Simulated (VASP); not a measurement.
# Zr2BN (C2/m) in VASP: single point with PBEsol

Aim: the single point of Zr2BN with PBEsol.

All numbers are computed with VASP 6.6.1; they aren't measurements. Logs are shortened: lines on timing, memory, paths and dates and some standing lists are left out, and cuts for length are marked.

## Step 1: The cell of the first run

Symmetry: C2/m, No. 12, monoclinic system. The conventional cell has a = 5.745 Å, b = 3.293 Å, c = 5.792 Å, α = 90.00°, β = 110.46°, γ = 90.00°. Zr (site symmetry m) has 3 B at 2.19 to 2.32 Å and 3 N at 2.35 to 2.55 Å within 2.9 Å. Within 2.9 Å of B (site symmetry 2/m) lie 6 Zr at 2.19 to 2.32 Å. N (site symmetry 2/m) has 6 Zr at 2.35 to 2.55 Å within 3.1 Å.

## Step 2: Single point, PBEsol (strained and its atoms moved)

Input file INCAR:

```
  PREC = Accurate
  ENCUT = 520
  EDIFF = 1E-7
  ISMEAR = 0
  SIGMA = 0.1
  LREAL = False
  LASPH = True
  NELM = 100
  ALGO = Normal
  ISIF = 2
  LWAVE = False
  LCHARG = False
  GGA = PS
  NBANDS = 24
```

Input file KPOINTS:

```
Automatic mesh
0
Gamma
  15 15 15
```

Input file POSCAR:

```
Zr2BN
1.0
    1.6467483913      0.9020305657      5.4174263757
   -1.6467483913      0.9020305657      5.4174263757
    0.0000000000     -1.9701243075      5.4463131568
Zr B N
2 1 1
Direct
    0.2656263760      0.2656263760      0.1963459291
    0.7343736240      0.7343736240      0.8036540709
    0.5000000000      0.5000000000      0.5000000000
    0.0000000000      0.0000000000      0.0000000000
```

Potentials or basis: VASP PAW PBE potentials, release 64 (Zr_sv, B, N).

Command:

```bash
$ cat potpaw_PBE.64/Zr_sv/POTCAR potpaw_PBE.64/B/POTCAR potpaw_PBE.64/N/POTCAR > POTCAR
$ mpirun -np 1 vasp_std > vasp.out
```

OUTCAR:

```text
PREC = Accurate
   ENCUT = 520
   EDIFF = 1E-7
   ISMEAR = 0
   LREAL = False
   LASPH = True
   NELM = 100
   ISIF = 2
   GGA = PS

 ion  position               nearest neighbor table
   1  0.266  0.266  0.196-   3 2.19   3 2.32   3 2.32   4 2.35   4 2.35   4 2.55   2 3.06   2 3.06
                             2 3.26   2 3.36   2 3.62   2 3.62
   2  0.734  0.734  0.804-   3 2.19   3 2.32   3 2.32   4 2.35   4 2.35   4 2.55   1 3.06   1 3.06
                             1 3.26   1 3.36   1 3.62   1 3.62
   3  0.500  0.500  0.500-   1 2.19   2 2.19   1 2.32   1 2.32   2 2.32   2 2.32
   4  0.000  0.000  0.000-   2 2.35   2 2.35   1 2.35   1 2.35   2 2.55   1 2.55

  LATTYP: Found a base centered monoclinic cell.
 ALAT       =     5.7446002687
 B/A-ratio  =     0.5733204450
 C/A-ratio  =     1.0081978736
 COS(beta)  =    -0.3496038350

  Lattice vectors:

 A1 = (   1.6467483913,   2.8721548732,  -0.0288867811)
 A2 = (  -1.6467483913,   2.8721548732,  -0.0288867811)
 A3 = (   0.0000000000,  -1.9701243075,   5.4463131568)

Analysis of symmetry for initial positions (statically):
=====================================================================
 Subroutine PRICEL returns:
 Original cell was already a primitive cell.

 Routine SETGRP: Setting up the symmetry group for a
 base centered monoclinic supercell.

 Subroutine GETGRP returns: Found  4 space group operations
 (whereof  4 operations were pure point group operations)
 out of a pool of  4 trial point group operations.

The static configuration has the point symmetry C_2h.

Analysis of symmetry for dynamics (positions and initial velocities):
=====================================================================
 Subroutine PRICEL returns:
 Original cell was already a primitive cell.

 Routine SETGRP: Setting up the symmetry group for a
 base centered monoclinic supercell.

 Subroutine GETGRP returns: Found  4 space group operations
 (whereof  4 operations were pure point group operations)
 out of a pool of  4 trial point group operations.

The dynamic configuration has the point symmetry C_2h.

 Subroutine INISYM returns: Found  4 space group operations
 (whereof  4 operations are pure point group operations),
 and found     1 'primitive' translations

----------------------------------------------------------------------------------------

                                     Primitive cell

  volume of cell :      51.3316

  direct lattice vectors                    reciprocal lattice vectors
     1.646748391  0.902030566  5.417426376     0.303628656  0.174720984  0.063202766
    -1.646748391  0.902030566  5.417426376    -0.303628656  0.174720984  0.063202766
     0.000000000 -1.970124307  5.446313157     0.000000000 -0.347588557  0.057875360

  length of vectors
     5.733580726  5.733580726  5.791693775     0.355966813  0.355966813  0.352373895

  position of ions in fractional coordinates (direct lattice)
     0.265626376  0.265626376  0.196345929
     0.734373624  0.734373624  0.803654071
     0.500000000  0.500000000  0.500000000
     0.000000000  0.000000000  0.000000000

  ion indices of the primitive-cell ions
   primitive index   ion index
                 1           1
                 2           2
                 3           3
                 4           4

----------------------------------------------------------------------------------------

 KPOINTS: Automatic mesh

Automatic generation of k-mesh.
 Grid dimensions read from file:
 generate k-points for:   15   15   15

 Generating k-lattice:

  Cartesian coordinates                     Fractional coordinates (reciprocal lattice)
     0.020241910  0.011648066  0.004213518     0.066666667 -0.000000000  0.000000000
    -0.020241910  0.011648066  0.004213518    -0.000000000  0.066666667  0.000000000
     0.000000000 -0.023172570  0.003858357    -0.000000000 -0.000000000  0.066666667

  Length of vectors
     0.023731121  0.023731121  0.023491593

  Shift w.r.t. Gamma in fractional coordinates (k-lattice)
     0.000000000  0.000000000  0.000000000

 Subroutine IBZKPT returns following result:
 ===========================================

 Found    904 irreducible k-points:

 Following reciprocal coordinates:
            Coordinates               Weight
  0.000000  0.000000  0.000000      1.000000
  0.066667  0.000000 -0.000000      4.000000
  0.133333  0.000000 -0.000000      4.000000
  0.200000  0.000000 -0.000000      4.000000
  0.266667  0.000000 -0.000000      4.000000
  0.333333  0.000000 -0.000000      4.000000
[... 16 lines left out ...]
  0.133333  0.133333 -0.000000      2.000000
  0.200000  0.133333 -0.000000      4.000000
 [... further k-points ...]
   k-points           NKPTS =    904   k-points in BZ     NKDIM =    904   number of bands    NBANDS=     24
   number of dos      NEDOS =    301   number of ions     NIONS =      4
   total plane-waves  NPLWV = 110592
   dimension x,y,z NGX =    48 NGY =   48 NGZ =   48
   dimension x,y,z NGXF=    96 NGYF=   96 NGZF=   96
   ions per type =               2   1   1
   NGX,Y,Z   is equivalent  to a cutoff of  13.92, 13.92, 13.78 a.u.
   NGXF,Y,Z  is equivalent  to a cutoff of  27.84, 27.84, 27.56 a.u.
 SYSTEM =  unknown system
   PREC   = accura    normal or accurate (medium, high low for compatibility)
   ISTART =      0    job   : 0-new  1-cont  2-samecut
   ICHARG =      2    charge: 1-file 2-atom 10-const
   ISPIN  =      1    spin polarized calculation?
   LNONCOLLINEAR =      F non collinear calculations
   LSORBIT =      F    spin-orbit coupling
   LASPH  =      T    aspherical Exc in radial PAW
   ENCUT  =  520.0 eV  38.22 Ry    6.18 a.u.  10.66 10.66 10.77*2*pi/ulx,y,z
   NELM   =    100;   NELMIN=  2; NELMDL= -5     # of ELM steps
   EDIFF  = 0.1E-06   stopping-criterion for ELM
   LREAL  =      F    real-space projection
   EDIFFG = 0.1E-05   stopping-criterion for IOM
   NSW    =      0    number of steps for IOM
   IBRION =     -1    ionic relax: 0-MD 1-quasi-New 2-CG
   NFREE  =      0    steps in history (QN), initial steepest desc. (CG)
   ISIF   =      2    stress and relaxation
   ISYM   =      2    0-nonsym 1-usesym 2-fastsym
   POTIM  = 0.5000    time-step for ionic-motion
   TEBEG  =    0.0;   TEEND  =   0.0 temperature during run
   PSTRESS=    0.0 pullay stress
   NELECT =      32.0000    total number of electrons
   NUPDOWN=      -1.0000    fix difference up-down
   EMIN   =  10.00;   EMAX   =-10.00  energy-range for DOS
   EFERMI =   0.00;   METHOD = LEGACY
   ISMEAR =     0;   SIGMA  =   0.10  broadening in eV -4-tet -1-fermi 0-gaus
   EFERMI_NEDOS =   21; number of points for ismear=-14 and -15
   IALGO  =     38    algorithm
   IMIX   =      4    mixing-type and parameters
     AMIX     =   0.40;   BMIX     =  1.00
     AMIX_MAG =   1.60;   BMIX_MAG =  1.00
  volume/ion in A,a.u.               =      12.83        86.60
  Fermi-wavevector in a.u.,A,eV,Ry     =   1.398502  2.642786 26.610398  1.955809
  Thomas-Fermi vector in A             =   2.521654
   LORBIT       =      0    0 simple, 1 ext, 2 COOP (PROOUT), +10 PAW based schemes
   GGA     = PS    functional components
   LHFCALC =     F    Hartree Fock is set to
   AEXX    =    0.0000 exact exchange contribution
   IVDW    =     0    specifies the selected vdW correction
   LEPSILON=     F    determine dielectric tensor
   LRPA    =     F    only Hartree local field effects (RPA)
 non-spin polarized calculation
 Gauss-broadening in eV      SIGMA  =   0.10
  energy-cutoff  :      520.00
  volume of cell :       51.33
 maximum number of plane-waves:      1399
 NGX is ok and might be reduce to    48
   NGX = 21   NGY = 21   NGZ = 21

 number of electron      32.0000000 magnetization

 Free energy of the ion-electron system (eV)
  ---------------------------------------------------
  ext. energy  EPLUGINS =         0.00000000
  ---------------------------------------------------
  free energy    TOTEN  =       -37.65973690 eV

  energy without entropy =      -37.65595245  energy(sigma->0) =      -37.65784467

 E-fermi :   9.3176     XC(G=0): -12.2427

 val. band max:        9.3113886774   @ k =  -0.4667   0.1333   0.4667
 cond. band min:       9.3197115989   @ k =  -0.3333  -0.3333   0.4000
 fundamental gap:      0.0083229214
 Fermi energy:         9.3176190828

 k-point     1 :       0.0000    0.0000    0.0000
  band No.  band energies     occupation
      1     -38.4375      2.00000
      2     -38.2974      2.00000
      3     -17.1225      2.00000
      4     -16.2767      2.00000
      5     -16.2609      2.00000
      6     -16.2166      2.00000
[... 16 lines left out ...]
     23      14.8152      0.00000
     24      15.0747      0.00000

 k-point     2 :       0.0667    0.0000   -0.0000
  band No.  band energies     occupation
      1     -38.4328      2.00000
      2     -38.2957      2.00000
      3     -17.1072      2.00000
      4     -16.3020      2.00000
      5     -16.2836      2.00000
      6     -16.2278      2.00000
[... 16 lines left out ...]
     23      14.3451      0.00000
     24      15.6311      0.00000

 k-point     3 :       0.1333    0.0000   -0.0000
  band No.  band energies     occupation
      1     -38.4193      2.00000
      2     -38.2910      2.00000
      3     -17.0632      2.00000
      4     -16.3958      2.00000
      5     -16.3124      2.00000
      6     -16.2872      2.00000
[... 16 lines left out ...]
     23      14.1593      0.00000
     24      15.7042      0.00000

 k-point     4 :       0.2000    0.0000   -0.0000
  band No.  band energies     occupation
      1     -38.3986      2.00000
      2     -38.2849      2.00000
      3     -16.9975      2.00000
      4     -16.5234      2.00000
      5     -16.4090      2.00000
      6     -16.3488      2.00000
[... 16 lines left out ...]
     23      14.2093      0.00000
     24      15.7678      0.00000

 k-point     5 :       0.2667    0.0000   -0.0000
  band No.  band energies     occupation
      1     -38.3735      2.00000
      2     -38.2791      2.00000
      3     -16.9262      2.00000
      4     -16.6599      2.00000
      5     -16.5416      2.00000
      6     -16.3900      2.00000
[... 16 lines left out ...]
     23      14.5361      0.00000
     24      15.9356      0.00000

 k-point     6 :       0.3333    0.0000   -0.0000
  band No.  band energies     occupation
      1     -38.3469      2.00000
      2     -38.2761      2.00000
      3     -16.8958      2.00000
      4     -16.7782      2.00000
      5     -16.6214      2.00000
      6     -16.4270      2.00000
[... 16 lines left out ...]
     23      15.0169      0.00000
     24      16.1306      0.00000
[... 379 lines left out ...]
 k-point    21 :      -0.1333    0.0667    0.0000
  band No.  band energies     occupation
      1     -38.4066      2.00000
      2     -38.2867      2.00000
      3     -17.0269      2.00000
      4     -16.4766      2.00000
      5     -16.3665      2.00000
      6     -16.3126      2.00000
[... 16 lines left out ...]
     23      14.0597      0.00000
     24      16.1083      0.00000

 k-point    22 :      -0.0667    0.0667    0.0000
  band No.  band energies     occupation
      1     -38.4237      2.00000
      2     -38.2923      2.00000
      3     -17.0796      2.00000
      4     -16.3692      2.00000
      5     -16.3072      2.00000
      6     -16.2289      2.00000
[... 16 lines left out ...]
     23      13.8920      0.00000
     24      15.9235      0.00000

 k-point    23 :       0.1333    0.1333   -0.0000
  band No.  band energies     occupation
      1     -38.4196      2.00000
      2     -38.2915      2.00000
      3     -17.0586      2.00000
      4     -16.3917      2.00000
      5     -16.3379      2.00000
      6     -16.2976      2.00000
[... 16 lines left out ...]
     23      15.2354      0.00000
     24      15.7273      0.00000

 k-point    24 :       0.2000    0.1333   -0.0000
  band No.  band energies     occupation
      1     -38.4073      2.00000
      2     -38.2876      2.00000
      3     -17.0183      2.00000
      4     -16.4680      2.00000
      5     -16.4103      2.00000
      6     -16.3239      2.00000
[... 16 lines left out ...]
     23      15.1512      0.00000
     24      16.0205      0.00000

 [... further k-points ...]

------------------------ aborting loop because EDIFF is reached ----------------------------------------

  FORCE on cell =-STRESS in cart. coord.  units (eV):
  Direction    XX          YY          ZZ          XY          YZ          ZX
  --------------------------------------------------------------------------------------
  -------------------------------------------------------------------------------------
  Total        1.5649679      4.7428693      4.4867882      0.0000000     -2.2390742      0.0000000
  in kB       48.8462487    148.0358656    140.0429844      0.0000000    -69.8866594      0.0000000
  external PRESSURE =     112.3083662 kB  Pullay stress =       0.0000000 kB

 VOLUME and BASIS-vectors are now :
 -----------------------------------------------------------------------------
  energy-cutoff  :      520.00
  volume of cell :       51.33
      direct lattice vectors                 reciprocal lattice vectors
     1.646748391  0.902030566  5.417426376     0.303628656  0.174720984  0.063202766
    -1.646748391  0.902030566  5.417426376    -0.303628656  0.174720984  0.063202766
     0.000000000 -1.970124307  5.446313157     0.000000000 -0.347588557  0.057875360

 POSITION                                       TOTAL-FORCE (eV/Angst)
 -----------------------------------------------------------------------------------
      0.00000      0.09238      3.94738         0.000000     -1.420564      5.603469
      0.00000     -0.25844     12.33378         0.000000      1.420564     -5.603469
      0.00000     -0.08303      8.14058        -0.000000      0.000000      0.000000
      0.00000      0.00000      0.00000         0.000000      0.000000      0.000000
 -----------------------------------------------------------------------------------
    total drift:                                0.000000      0.000000     -0.000000

  FREE ENERGIE OF THE ION-ELECTRON SYSTEM (eV)
  ---------------------------------------------------
  free  energy   TOTEN  =       -37.6597368996 eV

  energy  without entropy=      -37.6559524461  energy(sigma->0) =      -37.65784467
```

Run time: 43 min. Hardware: 1 thread of Intel Xeon Platinum 8259CL at 2.50GHz (Skylake/Cascade Lake), shared host; peak memory 1.2 GiB.

Results:

```
Free energy            : -37.6597 eV
Pressure               : 11.2 GPa
Largest force          : 5.781 eV/Å
Band gap on the k mesh : zero (band 16 reaches 9.86 eV, above the bottom of band 17 at 9.07 eV)
```

Forces in eV/Å, atoms in the order of the input:
```
Zr   0.000 -1.421  5.603
Zr   0.000  1.421 -5.603
B    0.000  0.000  0.000
N    0.000  0.000  0.000
```

Stress tensor (GPa, compression positive):
```
 4.88  0.00  0.00
 0.00 14.80 -6.99
 0.00 -6.99 14.00
```

Levels at points of the mesh, in eV from the Fermi level:
```tsv
k point	band 13	band 14	band 15	band 16	band 17	band 18	band 19	band 20
(0.00, 0.00, 0.00)	-2.85	0.23	0.50	0.54	1.12	1.21	1.32	2.96
```

Caveat: the cell differs from its parent crystal (strained and its atoms moved); the PAW data sets were made with another functional, which shifts forces and pressure a little.
